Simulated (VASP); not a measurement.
Mg₂Sn (antifluorite): the band gap from VASP (plane waves, PAW) at several levels of theory. Gaps are without spin-orbit coupling. Each level names its cell: its own relaxed one, PBE's, or the starting one. A gap is the smallest over the k-mesh and a band path; hybrids may have named points in place of the path, and GW has the mesh alone. mBJ is a potential without an energy functional, so only the levels count.

```
level                  band gap (eV)  error against measurement (eV)
---------------------  -------------  ------------------------------
LDA (own cell)          0 (metallic)                           -0.36
PBE (own cell)          0 (metallic)                           -0.36
PBEsol (own cell)       0 (metallic)                           -0.36
RPBE (own cell)         0 (metallic)                           -0.36
AM05 (starting cell)    0 (metallic)                           -0.36
PBE-D3(BJ) (own cell)   0 (metallic)                           -0.36
optB88-vdW (own cell)   0 (metallic)                           -0.36
mBJ (TB09) (PBE cell)           0.15                           -0.21
HSE06 (PBE cell)                0.14                           -0.22
```

Measured: 0.36 eV (as given by Byungki Ryu et al., Journal of the Korean Physical Society (2019), arXiv:1905.06140).

The cell of the LDA (own cell) run:

```
Mg2Sn
1.0
    0.00000     3.32534     3.32534
    3.32534     0.00000     3.32534
    3.32534     3.32534     0.00000
Mg Sn
2 1
Direct
  0.25000   0.25000   0.25000
  0.75000   0.75000   0.75000
  0.00000   0.00000   0.00000
```

Only levels that ran to the end are used. Left out are those held back, those with too coarse a band path, GW runs whose mesh misses a band edge, hybrids' fits of cells that aren't cubic and levels without matching references; a question may draw on a part of the rest.

The compound is Mg2Sn in the antifluorite structure.
